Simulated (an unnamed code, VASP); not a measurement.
# Two plane-wave programs on AgB2

The input INCAR:

```
SYSTEM = AgB2
ALGO = Normal
EDIFF = 1E-6
EDIFFG = -0.02
ENCUT = 600
IBRION = 2
ISIF = 3
ISMEAR = -1
LASPH = .True.
LCHARG = .False.
LMIXTAU = .True.
LREAL = .False.
LWAVE = .False.
METAGGA = R2SCAN
NELM = 80
NSW = 40
PREC = Accurate
SIGMA = 0.05
```

The input KPOINTS:

```
k-points
0
Gamma
  10 10 8
  0 0 0
```

Contents of POSCAR:

```
AgB2
1.0
    3.0000000000      0.0000000000      0.0000000000
   -1.5000000000      2.5980762114      0.0000000000
    0.0000000000      0.0000000000      3.2400000000
Ag B
1 2
Direct
    0.0000000000      0.0000000000      0.0000000000
    0.6666666667      0.3333333333      0.5000000000
    0.3333333333      0.6666666667      0.5000000000
```

input.yaml

```yaml
crystal:
  lattice:
    - [3.0, 0.0, 0.0]
    - [-1.5, 2.5980762114, 0.0]
    - [0.0, 0.0, 3.24]
  atoms:
    - { symbol: Ag, position: [0.0, 0.0, 0.0] }
    - { symbol: B, position: [0.6666666667, 0.3333333333, 0.5] }
    - { symbol: B, position: [0.3333333333, 0.6666666667, 0.5] }
hamiltonian:
  xc: r2scan
  pseudopotentials: { kind: paw }
kpoints:
  mp_grid: { grid: [10, 10, 8] }
scf:
  occupations: { method: fermi_dirac, width: 0.05 }
output:
  forces: true
  stress: true
  eigenvalues: true
relax:
  f_tol: 0.01
  max_steps: 40
  cell: { stress_tol: 0.05 }
```

Alike in both runs: task relaxation of cell and atoms; functional r2SCAN; k mesh 10 × 10 × 8; occupations fermi-dirac, width 0.05 eV; no spin polarisation.

|  | VASP | unnamed code |
| --- | --- | --- |
| version | VASP 6.6.1 | unnamed code |
| potentials or method | VASP PAW PBE potentials, release 64 (Ag, B) | unnamed-code PAW |
| plane-wave cutoff (eV) | 600 | 500 |
| valence electrons in the cell | 17 | 25 |

```tsv
	VASP	unnamed code	unnamed code less VASP
gap on the k mesh at the Fermi level, each at its own relaxed structure (eV)	none	none	-
relaxed volume (Å³/atom)	10.68	10.68	-0.004
relaxed cell length with the largest relative difference (Å)	4.091	4.089	-0.0018
energy change over the relaxation (meV/atom)	-448	-443	+4.4
```

A gap of «none» marks a metal or a gap that the smearing closes. The two sets of potentials don't hold the same shells in valence.

Caveats: the volume moved by over 15 %; the PAW data sets were made with another functional, which shifts forces and pressure a little (VASP); the plane-wave basis is chosen anew once the cell has moved, so the energies of steps on either side of that aren't comparable (unnamed code); the PAW data sets come from PBE, with cores solved anew for the run's functional, which leaves a small shift of forces and pressure (unnamed code). Zero-point motion and thermal expansion aren't in these numbers.

How long it took:

|  | VASP | unnamed code |
| --- | --- | --- |
| wall time | not given | 25 s |
| run on | 1 core | 2 threads |
| processor | Intel Xeon Platinum 8559C (Emerald Rapids) | Arm Neoverse V2 |
| launch command | `mpirun -np 1 vasp_std > vasp.out` | `dft run input.yaml --threads 2 --pin off --max-ram 5632MiB --backend cpu --events-out ev --progress --plain --runs-dir out` |

Each run was timed once on a host shared with other jobs, which can slow it. The unnamed code's time covers its whole relaxation, of 12 steps. The unnamed code was a development build. These times show the scale of the cost.
